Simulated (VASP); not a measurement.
# NbRu3 (P-6m2) in VASP: a series of runs

The runs below take NbRu3 through single point, with PBEsol.

Everything below comes from runs of VASP 6.6.1. Logs are shortened: lines on timing, memory, paths and dates and some standing lists are left out, and cuts for length are marked.

## 1. The crystal as given

Symmetry: P-6m2, No. 187, hexagonal system. The conventional cell has a = 2.775 Å, b = 2.775 Å, c = 9.013 Å, α = 90.00°, β = 90.00°, γ = 120.00°. Nb (site symmetry -6m2) has 6 Nb at 2.78 Å and 6 Ru at 2.88 Å as nearest neighbours. Ru (site symmetry -6m2) has 12 Ru at 2.66 to 2.78 Å as nearest neighbours. Ru (site symmetry 3m) has 9 Ru at 2.66 to 2.78 Å and 3 Nb at 2.88 Å as nearest neighbours.

The cell comes from a database or a generator and needn't be the stable form of this composition.

## 2. Single point, PBEsol

INCAR reads:

```
SYSTEM = NbRu3
  ALGO = Normal
  EDIFF = 1E-6
  ENCUT = 520
  GGA = PS
  ISIF = 2
  ISMEAR = -1
  LASPH = .TRUE.
  LCHARG = .FALSE.
  LREAL = .FALSE.
  LWAVE = .FALSE.
  NBANDS = 36
  NELM = 60
  PREC = Accurate
  SIGMA = 0.1
```

KPOINTS reads:

```
k-points
0
G
  11 11 3
  0 0 0
```

POSCAR reads:

```
NbRu3
1.0
    2.7750600000      0.0000000000      0.0000000000
   -1.3875300000      2.4032730000      0.0000000000
    0.0000000000      0.0000000000      9.0132670000
Nb Ru
1 3
Direct
    0.0000000000      0.0000000000      0.5000000000
    0.0000000000      0.0000000000      0.0000000000
    0.3333333333      0.6666666667      0.7649060000
    0.3333333333      0.6666666667      0.2350940000
```

Potentials or basis: VASP PAW PBE potentials, release 64 (Nb_sv, Ru_pv).

Command:

```bash
cat potpaw_PBE.64/Nb_sv/POTCAR potpaw_PBE.64/Ru_pv/POTCAR > POTCAR
mpirun -np 1 vasp_std > vasp.out
```

OUTCAR:

```text
SYSTEM = NbRu3
   EDIFF = 1E-6
   ENCUT = 520
   GGA = PS
   ISIF = 2
   ISMEAR = -1
   LASPH = .TRUE.
   LREAL = .FALSE.
   NELM = 60
   PREC = Accurate

 ion  position               nearest neighbor table
   1  0.000  0.000  0.500-   3 2.88   4 2.88   3 2.88   4 2.88   3 2.88   4 2.88
   2  0.000  0.000  0.000-   3 2.66   4 2.66   3 2.66   4 2.66   3 2.66   4 2.66
   3  0.333  0.667  0.765-   2 2.66   2 2.66   2 2.66   1 2.88   1 2.88   1 2.88
   4  0.333  0.667  0.235-   2 2.66   2 2.66   2 2.66   1 2.88   1 2.88   1 2.88

  LATTYP: Found a hexagonal cell.
 ALAT       =     2.7750600000
 C/A-ratio  =     3.2479539181

  Lattice vectors:

 A1 = (   2.7750600000,   0.0000000000,   0.0000000000)
 A2 = (  -1.3875300000,   2.4032730000,   0.0000000000)
 A3 = (   0.0000000000,   0.0000000000,   9.0132670000)

Analysis of symmetry for initial positions (statically):
=====================================================================
 Subroutine PRICEL returns:
 Original cell was already a primitive cell.

 Routine SETGRP: Setting up the symmetry group for a
 hexagonal supercell.

 Subroutine GETGRP returns: Found 12 space group operations
 (whereof 12 operations were pure point group operations)
 out of a pool of 24 trial point group operations.

The static configuration has the point symmetry D_3h.

Analysis of symmetry for dynamics (positions and initial velocities):
=====================================================================
 Subroutine PRICEL returns:
 Original cell was already a primitive cell.

 Routine SETGRP: Setting up the symmetry group for a
 hexagonal supercell.

 Subroutine GETGRP returns: Found 12 space group operations
 (whereof 12 operations were pure point group operations)
 out of a pool of 24 trial point group operations.

The dynamic configuration has the point symmetry D_3h.

 Subroutine INISYM returns: Found 12 space group operations
 (whereof 12 operations are pure point group operations),
 and found     1 'primitive' translations

----------------------------------------------------------------------------------------

                                     Primitive cell

  volume of cell :      60.1115

  direct lattice vectors                    reciprocal lattice vectors
     2.775060000  0.000000000  0.000000000     0.360352569  0.208049606  0.000000000
    -1.387530000  2.403273000  0.000000000     0.000000000  0.416099211  0.000000000
     0.000000000  0.000000000  9.013267000     0.000000000  0.000000000  0.110947562

  length of vectors
     2.775060000  2.775060470  9.013267000     0.416099282  0.416099211  0.110947562

  position of ions in fractional coordinates (direct lattice)
     0.000000000  0.000000000  0.500000000
     0.000000000  0.000000000  0.000000000
     0.333333333  0.666666667  0.764906000
     0.333333333  0.666666667  0.235094000

  ion indices of the primitive-cell ions
   primitive index   ion index
                 1           1
                 2           2
                 3           3
                 4           4

----------------------------------------------------------------------------------------

 KPOINTS: k-points

Automatic generation of k-mesh.
 Grid dimensions read from file:
 generate k-points for:   11   11    3

 Generating k-lattice:

  Cartesian coordinates                     Fractional coordinates (reciprocal lattice)
     0.032759324  0.018913601  0.000000000     0.090909091 -0.000000000  0.000000000
     0.000000000  0.037827201  0.000000000     0.000000000  0.090909091  0.000000000
     0.000000000  0.000000000  0.036982521     0.000000000  0.000000000  0.333333333

  Length of vectors
     0.037827207  0.037827201  0.036982521

  Shift w.r.t. Gamma in fractional coordinates (k-lattice)
     0.000000000  0.000000000  0.000000000

 Subroutine IBZKPT returns following result:
 ===========================================

 Found     32 irreducible k-points:

 Following reciprocal coordinates:
            Coordinates               Weight
  0.000000  0.000000  0.000000      1.000000
  0.090909  0.000000  0.000000      6.000000
  0.181818  0.000000  0.000000      6.000000
  0.272727  0.000000  0.000000      6.000000
  0.363636  0.000000  0.000000      6.000000
  0.454545  0.000000  0.000000      6.000000
[... 16 lines left out ...]
  0.090909  0.090909  0.333333     12.000000
  0.181818  0.090909  0.333333     24.000000
 [... further k-points ...]
   k-points           NKPTS =     32   k-points in BZ     NKDIM =     32   number of bands    NBANDS=     36
   number of dos      NEDOS =    301   number of ions     NIONS =      4
   total plane-waves  NPLWV =  40320
   dimension x,y,z NGX =    24 NGY =   24 NGZ =   70
   dimension x,y,z NGXF=    48 NGYF=   48 NGZF=  140
   ions per type =               1   3
   NGX,Y,Z   is equivalent  to a cutoff of  14.38, 14.38, 12.91 a.u.
   NGXF,Y,Z  is equivalent  to a cutoff of  28.76, 28.76, 25.82 a.u.
 SYSTEM =  NbRu3
   PREC   = accura    normal or accurate (medium, high low for compatibility)
   ISTART =      0    job   : 0-new  1-cont  2-samecut
   ICHARG =      2    charge: 1-file 2-atom 10-const
   ISPIN  =      1    spin polarized calculation?
   LNONCOLLINEAR =      F non collinear calculations
   LSORBIT =      F    spin-orbit coupling
   LASPH  =      T    aspherical Exc in radial PAW
   ENCUT  =  520.0 eV  38.22 Ry    6.18 a.u.   5.16  5.16 16.76*2*pi/ulx,y,z
   NELM   =     60;   NELMIN=  2; NELMDL= -5     # of ELM steps
   EDIFF  = 0.1E-05   stopping-criterion for ELM
   LREAL  =      F    real-space projection
   EDIFFG = 0.1E-04   stopping-criterion for IOM
   NSW    =      0    number of steps for IOM
   IBRION =     -1    ionic relax: 0-MD 1-quasi-New 2-CG
   NFREE  =      0    steps in history (QN), initial steepest desc. (CG)
   ISIF   =      2    stress and relaxation
   ISYM   =      2    0-nonsym 1-usesym 2-fastsym
   POTIM  = 0.5000    time-step for ionic-motion
   TEBEG  =    0.0;   TEEND  =   0.0 temperature during run
   PSTRESS=    0.0 pullay stress
   NELECT =      55.0000    total number of electrons
   NUPDOWN=      -1.0000    fix difference up-down
   EMIN   =  10.00;   EMAX   =-10.00  energy-range for DOS
   EFERMI =   0.00;   METHOD = LEGACY
   ISMEAR =    -1;   SIGMA  =   0.10  broadening in eV -4-tet -1-fermi 0-gaus
   EFERMI_NEDOS =   21; number of points for ismear=-14 and -15
   IALGO  =     38    algorithm
   IMIX   =      4    mixing-type and parameters
     AMIX     =   0.40;   BMIX     =  1.00
     AMIX_MAG =   1.60;   BMIX_MAG =  1.00
  volume/ion in A,a.u.               =      15.03       101.41
  Fermi-wavevector in a.u.,A,eV,Ry     =   1.589314  3.003369 34.367232  2.525920
  Thomas-Fermi vector in A             =   2.688183
   LORBIT       =      0    0 simple, 1 ext, 2 COOP (PROOUT), +10 PAW based schemes
   GGA     = PS    functional components
   LHFCALC =     F    Hartree Fock is set to
   AEXX    =    0.0000 exact exchange contribution
   IVDW    =     0    specifies the selected vdW correction
   LEPSILON=     F    determine dielectric tensor
   LRPA    =     F    only Hartree local field effects (RPA)
 non-spin polarized calculation
  energy-cutoff  :      520.00
  volume of cell :       60.11
 maximum number of plane-waves:      1639
 NGX is ok and might be reduce to    24
   NGX = 11   NGY = 11   NGZ = 33

 number of electron      55.0000001 magnetization

 Free energy of the ion-electron system (eV)
  ---------------------------------------------------
  ext. energy  EPLUGINS =         0.00000000
  ---------------------------------------------------
  free energy    TOTEN  =       -41.23412657 eV

  energy without entropy =      -41.10505782  energy(sigma->0) =      -41.16959219

 E-fermi :  11.7864     XC(G=0): -13.6419

 val. band max:       11.7733951150   @ k =   0.3636   0.1818   0.0000
 cond. band min:      11.8132897799   @ k =   0.2727   0.2727   0.0000
 fundamental gap:      0.0398946649
 Fermi energy:        11.7864109291

 k-point     1 :       0.0000    0.0000    0.0000
  band No.  band energies     occupation
      1     -42.8008      2.00000
      2     -31.4791      2.00000
      3     -30.9073      2.00000
      4     -30.8997      2.00000
      5     -30.8997      2.00000
      6     -30.6491      2.00000
[... 28 lines left out ...]
     35      13.0710      0.00001
     36      15.8165      0.00000

 k-point     2 :       0.0909    0.0000    0.0000
  band No.  band energies     occupation
      1     -42.7777      2.00000
      2     -31.4636      2.00000
      3     -30.9929      2.00000
      4     -30.9124      2.00000
      5     -30.8547      2.00000
      6     -30.6768      2.00000
[... 28 lines left out ...]
     35      14.0374      0.00000
     36      15.7546      0.00000

 k-point     3 :       0.1818    0.0000    0.0000
  band No.  band energies     occupation
      1     -42.7154      2.00000
      2     -31.4231      2.00000
      3     -31.1327      2.00000
      4     -30.9461      2.00000
      5     -30.8261      2.00000
      6     -30.7707      2.00000
[... 28 lines left out ...]
     35      14.3625      0.00000
     36      15.6054      0.00000
[... 742 lines left out ...]
 k-point    23 :       0.0909    0.0909    0.3333
  band No.  band energies     occupation
      1     -42.7351      2.00000
      2     -31.4345      2.00000
      3     -31.0890      2.00000
      4     -30.9415      2.00000
      5     -30.8328      2.00000
      6     -30.7349      2.00000
[... 28 lines left out ...]
     35      14.9000      0.00000
     36      15.5957      0.00000

 k-point    24 :       0.1818    0.0909    0.3333
  band No.  band energies     occupation
      1     -42.6624      2.00000
      2     -31.3913      2.00000
      3     -31.2296      2.00000
      4     -30.9942      2.00000
      5     -30.8403      2.00000
      6     -30.8336      2.00000
[... 28 lines left out ...]
     35      15.2980      0.00000
     36      15.8121      0.00000

 [... further k-points ...]

------------------------ aborting loop because EDIFF is reached ----------------------------------------

  FORCE on cell =-STRESS in cart. coord.  units (eV):
  Direction    XX          YY          ZZ          XY          YZ          ZX
  --------------------------------------------------------------------------------------
  -------------------------------------------------------------------------------------
  Total       -4.5846101     -4.5846122     -4.6352856     -0.0000000      0.0000000      0.0000000
  in kB     -122.1955166   -122.1955718   -123.5461909     -0.0000000      0.0000000      0.0000000
  external PRESSURE =    -122.6457598 kB  Pullay stress =       0.0000000 kB

 VOLUME and BASIS-vectors are now :
 -----------------------------------------------------------------------------
  energy-cutoff  :      520.00
  volume of cell :       60.11
      direct lattice vectors                 reciprocal lattice vectors
     2.775060000  0.000000000  0.000000000     0.360352569  0.208049606  0.000000000
    -1.387530000  2.403273000  0.000000000     0.000000000  0.416099211  0.000000000
     0.000000000  0.000000000  9.013267000     0.000000000  0.000000000  0.110947562

 POSITION                                       TOTAL-FORCE (eV/Angst)
 -----------------------------------------------------------------------------------
      0.00000      0.00000      4.50663         0.000000     -0.000000      0.000000
      0.00000      0.00000      0.00000         0.000000      0.000000      0.000000
     -0.00000      1.60218      6.89430        -0.000000     -0.000000      0.245783
     -0.00000      1.60218      2.11896        -0.000000     -0.000000     -0.245783
 -----------------------------------------------------------------------------------
    total drift:                                0.000000     -0.000002     -0.000000

  FREE ENERGIE OF THE ION-ELECTRON SYSTEM (eV)
  ---------------------------------------------------
  free  energy   TOTEN  =       -41.2341265673 eV

  energy  without entropy=      -41.1050578199  energy(sigma->0) =      -41.16959219
```

It took 66 s on 1 thread of Intel Xeon Platinum 8259CL at 2.50GHz (Skylake/Cascade Lake), shared host; peak memory 0.21 GiB.

What came out:

```
Free energy            : -41.2341 eV
Pressure               : -12.3 GPa
Largest force          : 0.246 eV/Å
Band gap on the k mesh : none (metal or under the smearing width)
```

Forces on the atoms (eV/Å):
```
Nb   0.000  0.000  0.000
Ru   0.000  0.000  0.000
Ru   0.000  0.000  0.246
Ru   0.000  0.000 -0.246
```

Stress tensor (GPa, compression positive):
```
-12.22   0.00   0.00
  0.00 -12.22   0.00
  0.00   0.00 -12.35
```

Caveat: the PAW data sets were made with another functional, which shifts forces and pressure a little.

## 3. Single point, PBEsol

INCAR reads:

```
PREC = Accurate ; ENCUT = 520
EDIFF = 1E-6 ; ISMEAR = -1
SIGMA = 0.1 ; LREAL = F
LASPH = T ; NELM = 60
ALGO = Normal ; ISIF = 2
LWAVE = F ; LCHARG = F
GGA = PS ; NBANDS = 36
```

KPOINTS reads:

```
Automatic mesh
0
Gamma
  11 11 3
```

POSCAR is that of step 2.

Potentials or basis: VASP PAW PBE potentials, release 64 (Nb_sv, Ru_pv).

Command:

```bash
cat potpaw_PBE.64/Nb_sv/POTCAR potpaw_PBE.64/Ru_pv/POTCAR > POTCAR
mpirun -np 1 vasp_std > vasp.out
```

OUTCAR:

```text
PREC = Accurate
   ENCUT = 520
   EDIFF = 1E-6
   ISMEAR = -1
   LREAL = F
   LASPH = T
   NELM = 60
   ISIF = 2
   GGA = PS

 ion  position               nearest neighbor table
   1  0.000  0.000  0.500-   3 2.88   4 2.88   3 2.88   4 2.88   3 2.88   4 2.88
   2  0.000  0.000  0.000-   3 2.66   4 2.66   3 2.66   4 2.66   3 2.66   4 2.66
   3  0.333  0.667  0.765-   2 2.66   2 2.66   2 2.66   1 2.88   1 2.88   1 2.88
   4  0.333  0.667  0.235-   2 2.66   2 2.66   2 2.66   1 2.88   1 2.88   1 2.88

  LATTYP: Found a hexagonal cell.
 ALAT       =     2.7750600000
 C/A-ratio  =     3.2479539181

  Lattice vectors:

 A1 = (   2.7750600000,   0.0000000000,   0.0000000000)
 A2 = (  -1.3875300000,   2.4032730000,   0.0000000000)
 A3 = (   0.0000000000,   0.0000000000,   9.0132670000)

Analysis of symmetry for initial positions (statically):
=====================================================================
 Subroutine PRICEL returns:
 Original cell was already a primitive cell.

 Routine SETGRP: Setting up the symmetry group for a
 hexagonal supercell.

 Subroutine GETGRP returns: Found 12 space group operations
 (whereof 12 operations were pure point group operations)
 out of a pool of 24 trial point group operations.

The static configuration has the point symmetry D_3h.

Analysis of symmetry for dynamics (positions and initial velocities):
=====================================================================
 Subroutine PRICEL returns:
 Original cell was already a primitive cell.

 Routine SETGRP: Setting up the symmetry group for a
 hexagonal supercell.

 Subroutine GETGRP returns: Found 12 space group operations
 (whereof 12 operations were pure point group operations)
 out of a pool of 24 trial point group operations.

The dynamic configuration has the point symmetry D_3h.

 Subroutine INISYM returns: Found 12 space group operations
[... 113 lines left out ...]
   NUPDOWN=      -1.0000    fix difference up-down
   EMIN   =  10.00;   EMAX   =-10.00  energy-range for DOS
   EFERMI =   0.00;   METHOD = LEGACY
   ISMEAR =    -1;   SIGMA  =   0.10  broadening in eV -4-tet -1-fermi 0-gaus
   EFERMI_NEDOS =   21; number of points for ismear=-14 and -15
   IALGO  =     38    algorithm
   IMIX   =      4    mixing-type and parameters
     AMIX     =   0.40;   BMIX     =  1.00
     AMIX_MAG =   1.60;   BMIX_MAG =  1.00
  volume/ion in A,a.u.               =      15.03       101.41
  Fermi-wavevector in a.u.,A,eV,Ry     =   1.589314  3.003369 34.367232  2.525920
  Thomas-Fermi vector in A             =   2.688183
   LORBIT       =      0    0 simple, 1 ext, 2 COOP (PROOUT), +10 PAW based schemes
   GGA     = PS    functional components
   LHFCALC =     F    Hartree Fock is set to
   AEXX    =    0.0000 exact exchange contribution
   IVDW    =     0    specifies the selected vdW correction
   LEPSILON=     F    determine dielectric tensor
   LRPA    =     F    only Hartree local field effects (RPA)
 non-spin polarized calculation
  energy-cutoff  :      520.00
  volume of cell :       60.11
 maximum number of plane-waves:      1639
 NGX is ok and might be reduce to    24
   NGX = 11   NGY = 11   NGZ = 33

 number of electron      55.0000001 magnetization

 Free energy of the ion-electron system (eV)
  ---------------------------------------------------
  ext. energy  EPLUGINS =         0.00000000
  ---------------------------------------------------
  free energy    TOTEN  =       -41.23412657 eV

  energy without entropy =      -41.10505782  energy(sigma->0) =      -41.16959219

 E-fermi :  11.7864     XC(G=0): -13.6419

 val. band max:       11.7733951150   @ k =   0.3636   0.1818   0.0000
 cond. band min:      11.8132897799   @ k =   0.2727   0.2727   0.0000
 fundamental gap:      0.0398946649
 Fermi energy:        11.7864109291

 k-point     1 :       0.0000    0.0000    0.0000
  band No.  band energies     occupation
      1     -42.8008      2.00000
      2     -31.4791      2.00000
      3     -30.9073      2.00000
      4     -30.8997      2.00000
      5     -30.8997      2.00000
      6     -30.6491      2.00000
[... 925 lines left out ...]
     35      15.2980      0.00000
     36      15.8121      0.00000

 [... further k-points ...]
[... 5 lines left out ...]
  --------------------------------------------------------------------------------------
  -------------------------------------------------------------------------------------
  Total       -4.5846101     -4.5846122     -4.6352856     -0.0000000      0.0000000      0.0000000
  in kB     -122.1955166   -122.1955718   -123.5461909     -0.0000000      0.0000000      0.0000000
  external PRESSURE =    -122.6457598 kB  Pullay stress =       0.0000000 kB

 VOLUME and BASIS-vectors are now :
 -----------------------------------------------------------------------------
  energy-cutoff  :      520.00
  volume of cell :       60.11
      direct lattice vectors                 reciprocal lattice vectors
     2.775060000  0.000000000  0.000000000     0.360352569  0.208049606  0.000000000
    -1.387530000  2.403273000  0.000000000     0.000000000  0.416099211  0.000000000
     0.000000000  0.000000000  9.013267000     0.000000000  0.000000000  0.110947562

 POSITION                                       TOTAL-FORCE (eV/Angst)
 -----------------------------------------------------------------------------------
      0.00000      0.00000      4.50663         0.000000     -0.000000      0.000000
      0.00000      0.00000      0.00000         0.000000      0.000000      0.000000
     -0.00000      1.60218      6.89430        -0.000000     -0.000000      0.245783
     -0.00000      1.60218      2.11896        -0.000000     -0.000000     -0.245783
 -----------------------------------------------------------------------------------
    total drift:                                0.000000     -0.000002     -0.000000

  FREE ENERGIE OF THE ION-ELECTRON SYSTEM (eV)
  ---------------------------------------------------
  free  energy   TOTEN  =       -41.2341265673 eV

  energy  without entropy=      -41.1050578199  energy(sigma->0) =      -41.16959219
```

Wall time 65 s (1 thread of Intel Xeon Platinum 8259CL at 2.50GHz (Skylake/Cascade Lake), shared host); peak memory 0.22 GiB.

What came out:

| Item | Value |
| --- | --- |
| Free energy | -41.2341 eV |
| Pressure | -12.3 GPa |
| Largest force | 0.246 eV/Å |
| Band gap on the k mesh | none (metal or under the smearing width) |

Forces on the atoms (eV/Å):
```
Nb   0.000  0.000  0.000
Ru   0.000  0.000  0.000
Ru   0.000  0.000  0.246
Ru   0.000  0.000 -0.246
```

Stress tensor (GPa, compression positive):
```
-12.22   0.00   0.00
  0.00 -12.22   0.00
  0.00   0.00 -12.35
```

Levels at points of the mesh, in eV from the Fermi level:
| k point | band 23 | band 24 | band 25 | band 26 | band 27 | band 28 | band 29 | band 30 | band 31 | band 32 |
| --- | --- | --- | --- | --- | --- | --- | --- | --- | --- | --- |
| (0.00, 0.00, 0.00) | -2.08 | -1.84 | -1.84 | -1.50 | -0.83 | -0.83 | -0.13 | -0.13 | 1.00 | 1.00 |

Caveat: the PAW data sets were made with another functional, which shifts forces and pressure a little.
